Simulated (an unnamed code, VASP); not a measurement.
# SnO2 in two plane-wave programs

One calculation is typed for both programs; each brings its own data sets. How far apart do they land? The cell is taken from a series of runs on this material, whose earlier steps may have relaxed, scaled, displaced or heated it; both programs get it as it stands.

Method: plane waves, with VASP 6.6.1 beside it; PBEsol, in the unnamed code.

**1. The starting structure**

Symmetry: Pnma, No. 62, orthorhombic system. The conventional cell has a = 5.259 Å, b = 3.497 Å, c = 7.150 Å, α = 90.00°, β = 90.00°, γ = 90.00°. Nearest to Sn lie 7 O at 2.03 to 2.35 Å. Nearest to O lie 3 Sn at 2.09 to 2.10 Å. Nearest to O lie 4 Sn at 2.03 to 2.35 Å. Farther neighbours and most contacts between anions are not listed.

**2. VASP: relaxation of cell and atoms, PBEsol**

The relaxed volume is the usual yardstick between codes: in a stiff, nearly cubic crystal its relative difference is about their pressure difference at one cell divided by the bulk modulus.

Lines of VASP's logs that name or quote its potential files are left out.

The input, INCAR:

```
SYSTEM = SnO2
PREC = Accurate
ENCUT = 600
EDIFF = 1E-07
NELM = 120
ISMEAR = 0
SIGMA = 0.01
LREAL = .FALSE.
ALGO = Normal
GGA = PS
NBANDS = 64
LORBIT = 11
LWAVE = .FALSE.
LCHARG = .FALSE.
ISIF = 3
IBRION = 2
NSW = 80
EDIFFG = -0.005
LASPH = .TRUE.
GGA_COMPAT = .FALSE.
NELMIN = 4
EFERMI = MIDGAP
KPAR = 2
```

The input, POSCAR:

```
SnO2
1.0
    5.2590920000      0.0000000000      0.0000000000
    0.0000000000      3.4970240000      0.0000000000
    0.0000000000      0.0000000000      7.1495740000
Sn O
4 8
Direct
    0.7641037654      0.2500000000      0.4173975960
    0.2358962346      0.7500000000      0.5826024040
    0.7358962346      0.7500000000      0.9173975960
    0.2641037654      0.2500000000      0.0826024040
    0.4739808697      0.7500000000      0.1368050740
    0.6208879784      0.7500000000      0.6107091136
    0.5260191303      0.2500000000      0.8631949260
    0.3791120216      0.2500000000      0.3892908864
    0.0260191303      0.2500000000      0.6368050740
    0.8791120216      0.2500000000      0.1107091136
    0.1208879784      0.7500000000      0.8892908864
    0.9739808697      0.7500000000      0.3631949260
```

The input, KPOINTS:

```
Automatic mesh
0
Gamma
6 8 4
0 0 0
```

PAW data sets: Sn_d and O (PBE family, release 64).

On the command line:

```bash
mpirun -np 2 vasp_std
```

Numbers of over 12 decimals in the logs are rounded to 6 here.

The program printed:

```text
[banner, memory and clock lines left out]
running    2 mpi-ranks, on    1 nodes
 distrk:  each k-point on    1 cores,    2 groups
 distr:  one band on    1 cores,    1 groups

 POSCAR found type information on POSCAR SnO
 POSCAR found :  2 types and      12 ions
|                                                                             |
|               ----> ADVICE to this user running VASP <----                  |
|                                                                             |
|     You enforced a specific xc type in the INCAR file but a different       |
|     [... a line on the potential file left out ...]
|     I HOPE YOU KNOW WHAT YOU ARE DOING!                                     |
|                                                                             |

 LDA part: xc-table for (Slater+PW92), standard interpolation
 POSCAR, INCAR and KPOINTS ok, starting setup
 FFT: planning ... GRIDC
 FFT: planning ... GRID_SOFT
 FFT: planning ... GRID
 WAVECAR not read
 entering main loop
       N       E                     dE             d eps       ncg     rms          rms(c)
DAV:   1     0.170247697112E+04    0.17025E+04   -0.52311E+04  8920   0.290E+03
DAV:   2     0.303916046449E+03   -0.13986E+04   -0.13257E+04  7800   0.881E+02
DAV:   3    -0.536524529612E+02   -0.35757E+03   -0.34481E+03  8504   0.300E+02
DAV:   4    -0.860497874845E+02   -0.32397E+02   -0.32016E+02  9416   0.989E+01
DAV:   5    -0.869862137078E+02   -0.93643E+00   -0.93252E+00  8968   0.172E+01    0.200E+01
DAV:   6    -0.760982123956E+02    0.10888E+02   -0.35074E+01 11912   0.704E+01    0.733E+00
DAV:   7    -0.763242573830E+02   -0.22604E+00   -0.48177E+00  8632   0.896E+00    0.432E+00
DAV:   8    -0.762303995327E+02    0.93858E-01   -0.66242E-01 11272   0.542E+00    0.116E+00
DAV:   9    -0.761923110664E+02    0.38088E-01   -0.11659E-01 11640   0.378E+00    0.168E-01
DAV:  10    -0.761940055336E+02   -0.16945E-02   -0.18387E-02  9112   0.663E-01    0.145E-01
DAV:  11    -0.761940152324E+02   -0.96988E-05   -0.15232E-03 10176   0.373E-01    0.530E-02
DAV:  12    -0.761940320476E+02   -0.16815E-04   -0.22379E-04  9328   0.924E-02    0.173E-02
DAV:  13    -0.761940290460E+02    0.30016E-05   -0.50345E-05 11440   0.632E-02    0.560E-03
DAV:  14    -0.761940289442E+02    0.10181E-06   -0.52463E-06  8440   0.130E-02    0.284E-03
DAV:  15    -0.761940286456E+02    0.29860E-06   -0.41994E-07  8520   0.420E-03    0.834E-04
DAV:  16    -0.761940286041E+02    0.41491E-07   -0.65121E-08  4840   0.231E-03
   1 F= -.76194029E+02 E0= -.76194029E+02  d E =-.761940E+02
[... from here on, the cycles between the ionic steps are left out ...]
   2 F= -.76193794E+02 E0= -.76193794E+02  d E =0.234674E-03
   3 F= -.76195166E+02 E0= -.76195166E+02  d E =-.113750E-02
   4 F= -.76195357E+02 E0= -.76195357E+02  d E =-.190779E-03
   5 F= -.76195670E+02 E0= -.76195670E+02  d E =-.503754E-03
   6 F= -.76195695E+02 E0= -.76195695E+02  d E =-.528791E-03
   7 F= -.76195833E+02 E0= -.76195833E+02  d E =-.137702E-03
   8 F= -.76195872E+02 E0= -.76195872E+02  d E =-.177216E-03
   9 F= -.76195879E+02 E0= -.76195879E+02  d E =-.184435E-03
  10 F= -.76195958E+02 E0= -.76195958E+02  d E =-.790345E-04
  11 F= -.76195962E+02 E0= -.76195962E+02  d E =-.831150E-04
 curvature:  -1.16 expect dE=-0.303E-04 dE for cont linesearch -0.368E-07
 trial: gam= 0.19428 g(F)=  0.171E-04 g(S)=  0.904E-05 ort =-0.331E-05 (trialstep = 0.875E+00)
 search vector abs. value=  0.379E-04
 bond charge predicted
       N       E                     dE             d eps       ncg     rms          rms(c)
DAV:   1    -0.761959887347E+02   -0.26334E-04   -0.56336E-03  7872   0.353E-01    0.342E-02
DAV:   2    -0.761959853187E+02    0.34160E-05   -0.17680E-04  9960   0.968E-02    0.186E-02
DAV:   3    -0.761959775196E+02    0.77991E-05   -0.92821E-06 12152   0.310E-02    0.650E-03
DAV:   4    -0.761959770208E+02    0.49877E-06   -0.42426E-06 10856   0.138E-02    0.149E-03
DAV:   5    -0.761959771681E+02   -0.14727E-06   -0.67735E-07  7264   0.703E-03    0.931E-04
DAV:   6    -0.761959772329E+02   -0.64831E-07   -0.48177E-08  4536   0.173E-03
  12 F= -.76195977E+02 E0= -.76195977E+02  d E =-.147930E-04
 trial-energy change:   -0.000015  1 .order   -0.000015   -0.000022   -0.000008
 step:   1.7402(harm=  1.3875)  dis= 0.00065  next Energy=   -76.195981 (dE=-0.184E-04)
 reached required accuracy - stopping structural energy minimisation
```

From OUTCAR (step 2):

```text
ion  position               nearest neighbor table
   1  0.764  0.250  0.417-   8 2.03   9 2.09  12 2.10  12 2.10  10 2.27   6 2.35   6 2.35   2 3.26
                             2 3.26   2 3.49   2 3.49   4 3.56   4 3.56
   2  0.236  0.750  0.583-   6 2.03  12 2.09   9 2.10   9 2.10  11 2.27   8 2.35   8 2.35   1 3.26
                             1 3.26   1 3.49   1 3.49   3 3.56   3 3.56
   3  0.736  0.750  0.917-  11 2.03   5 2.09   7 2.10   7 2.10   6 2.27  10 2.35  10 2.35   4 3.26
                             4 3.26   4 3.49   4 3.49   2 3.56   2 3.56
   4  0.264  0.250  0.083-  10 2.03   7 2.09   5 2.10   5 2.10   8 2.27  11 2.35  11 2.35   3 3.26
                             3 3.26   3 3.49   3 3.49   1 3.56   1 3.56
   5  0.474  0.750  0.137-   3 2.09   4 2.10   4 2.10
   6  0.621  0.750  0.611-   2 2.03   3 2.27   1 2.35   1 2.35
   7  0.526  0.250  0.863-   4 2.09   3 2.10   3 2.10
   8  0.379  0.250  0.389-   1 2.03   4 2.27   2 2.35   2 2.35
   9  0.026  0.250  0.637-   1 2.09   2 2.10   2 2.10
  10  0.879  0.250  0.111-   4 2.03   1 2.27   3 2.35   3 2.35
  11  0.121  0.750  0.889-   3 2.03   2 2.27   4 2.35   4 2.35
  12  0.974  0.750  0.363-   2 2.09   1 2.10   1 2.10

  LATTYP: Found a simple orthorhombic cell.
 ALAT       =     3.4970240000
 B/A-ratio  =     1.5038764389
 C/A-ratio  =     2.0444738154

 Subroutine GETGRP returns: Found  8 space group operations
 (whereof  2 operations were pure point group operations)

The static configuration has the point symmetry S_2 .
 The point group associated with its full space group is D_2h.

 Found     60 irreducible k-points:

   k-points           NKPTS =     60   k-points in BZ     NKDIM =     60   number of bands    NBANDS=     64

   dimension x,y,z NGX =    42 NGY =   28 NGZ =   60
   dimension x,y,z NGXF=    84 NGYF=   56 NGZF=  120

   ENCUT  =  600.0 eV  44.10 Ry    6.64 a.u.  10.50  6.98 14.28*2*pi/ulx,y,z

   NELECT =     104.0000    total number of electrons

 k-points in reciprocal lattice and weights: Automatic mesh
   0.00000000  0.00000000  0.00000000       0.005
   0.16666667  0.00000000  0.00000000       0.010
   0.33333333  0.00000000  0.00000000       0.010
   0.50000000  0.00000000  0.00000000       0.005
   0.00000000  0.12500000  0.00000000       0.010
   0.16666667  0.12500000  0.00000000       0.021
   0.33333333  0.12500000  0.00000000       0.021
   0.50000000  0.12500000  0.00000000       0.010
   0.00000000  0.25000000  0.00000000       0.010
[...]
0.33333333  0.50000000  0.50000000       0.010
   0.50000000  0.50000000  0.50000000       0.005

 average (electrostatic) potential at core
       1 -98.0912       2 -98.0912       3 -98.0912       4 -98.0912       5 -66.3599
       6 -66.5630       7 -66.3599       8 -66.5630       9 -66.3599      10 -66.5630
      11 -66.5630      12 -66.3599

 E-fermi :   7.6570

 k-point     1 :       0.0000    0.0000    0.0000
  band No.  band energies     occupation
    ...
     48       6.2853      2.00000
     49       6.5346      2.00000
     50       6.6597      2.00000
     51       6.8788      2.00000
     52       7.3016      2.00000
     53       7.9043      0.00000
     54      11.0997      0.00000
     55      11.2738      0.00000
     56      11.6344      0.00000
     57      13.9747      0.00000
    ...

 k-point     2 :       0.1667    0.0000    0.0000
  band No.  band energies     occupation
    ...
     48       6.1706      2.00000
     49       6.5977      2.00000
     50       6.7940      2.00000
     51       6.8124      2.00000
     52       7.2427      2.00000
     53       8.6554      0.00000
     54      11.1639      0.00000
     55      11.3494      0.00000
     56      11.6829      0.00000
     57      14.1865      0.00000
    ...

 k-point     3 :       0.3333    0.0000    0.0000
  band No.  band energies     occupation
    ...
     48       6.4038      2.00000
     49       6.7264      2.00000
     50       6.8289      2.00000
     51       6.8761      2.00000
     52       7.0896      2.00000
     53       9.8415      0.00000
     54      11.3517      0.00000
     55      11.3609      0.00000
     56      11.7305      0.00000
     57      14.2431      0.00000
    ...

  Total       -0.0066272     -0.0262716      0.0092255      0.0000000      0.0000000      0.0000000
  in kB       -0.0807829     -0.3202407      0.1124555      0.0000000      0.0000000      0.0000000
  external PRESSURE =      -0.0961894 kB  Pullay stress =       0.0000000 kB

  energy-cutoff  :      600.00
  volume of cell :      131.44
      direct lattice vectors                 reciprocal lattice vectors
     5.271787723  0.000000000  0.000000000     0.189688973 -0.000000000  0.000000000
     0.000000000  3.495982545  0.000000000    -0.000000000  0.286042618  0.000000000
     0.000000000  0.000000000  7.131717166     0.000000000  0.000000000  0.140218685

 POSITION                                       TOTAL-FORCE (eV/Angst)
 -----------------------------------------------------------------------------------
      4.02649      0.87400      2.97507        -0.001981     -0.000000     -0.002225
      1.24530      2.62199      4.15664         0.001981      0.000000      0.002225
      3.88119      2.62199      6.54093         0.001981      0.000000     -0.002225
      1.39059      0.87400      0.59079        -0.001981     -0.000000      0.002225
      2.50329      2.62199      0.98342         0.000735      0.000000      0.000375
      3.27846      2.62199      4.34829         0.000110      0.000000      0.001517
      2.76849      0.87400      6.14829        -0.000735     -0.000000     -0.000375
      1.99333      0.87400      2.78343        -0.000110     -0.000000     -0.001517
      0.13260      0.87400      4.54928        -0.000735     -0.000000      0.000375
      4.62922      0.87400      0.78243        -0.000110     -0.000000      0.001517
      0.64256      2.62199      6.34928         0.000110      0.000000     -0.001517
      5.13919      2.62199      2.58244         0.000735      0.000000     -0.000375
 -----------------------------------------------------------------------------------
    total drift:                                0.000000     -0.000000     -0.000000

  FREE ENERGIE OF THE ION-ELECTRON SYSTEM (eV)
  ---------------------------------------------------
  free  energy   TOTEN  =       -76.1959772329 eV

  energy  without entropy=      -76.1959772329  energy(sigma->0) =      -76.19597723

 reached required accuracy - stopping structural energy minimisation

 total charge
# of ion       s       p       d       tot
------------------------------------------
    1        0.907   1.002  10.279  12.188
    2        0.907   1.002  10.279  12.188
    3        0.907   1.002  10.279  12.188
    4        0.907   1.002  10.279  12.188
    5        1.572   3.447   0.000   5.019
    6        1.571   3.411   0.000   4.982
    7        1.572   3.447   0.000   5.019
    8        1.571   3.411   0.000   4.982
    9        1.572   3.447   0.000   5.019
   10        1.571   3.411   0.000   4.982
   11        1.571   3.411   0.000   4.982
   12        1.572   3.447   0.000   5.019
--------------------------------------------------
tot         16.201  31.439  41.115  88.755

[... 3 further parts left out ...]
```

(Continued in part 2 of 2.)

[Lines on the potential files, build, host, timing and source positions are cut from VASP's logs without a mark.]

[Logs are printed without paths, hosts, clocks, repeated set-up lines and the standing remarks that a program may print on its own settings, such as how far it seeks lower states.]

[Hosts, paths, dates, database ids (printed as entryN), source tags and the programs' standing remarks are cut or masked in the printed files.]

[VASP runs that did not converge can be left out without a line of their own.]
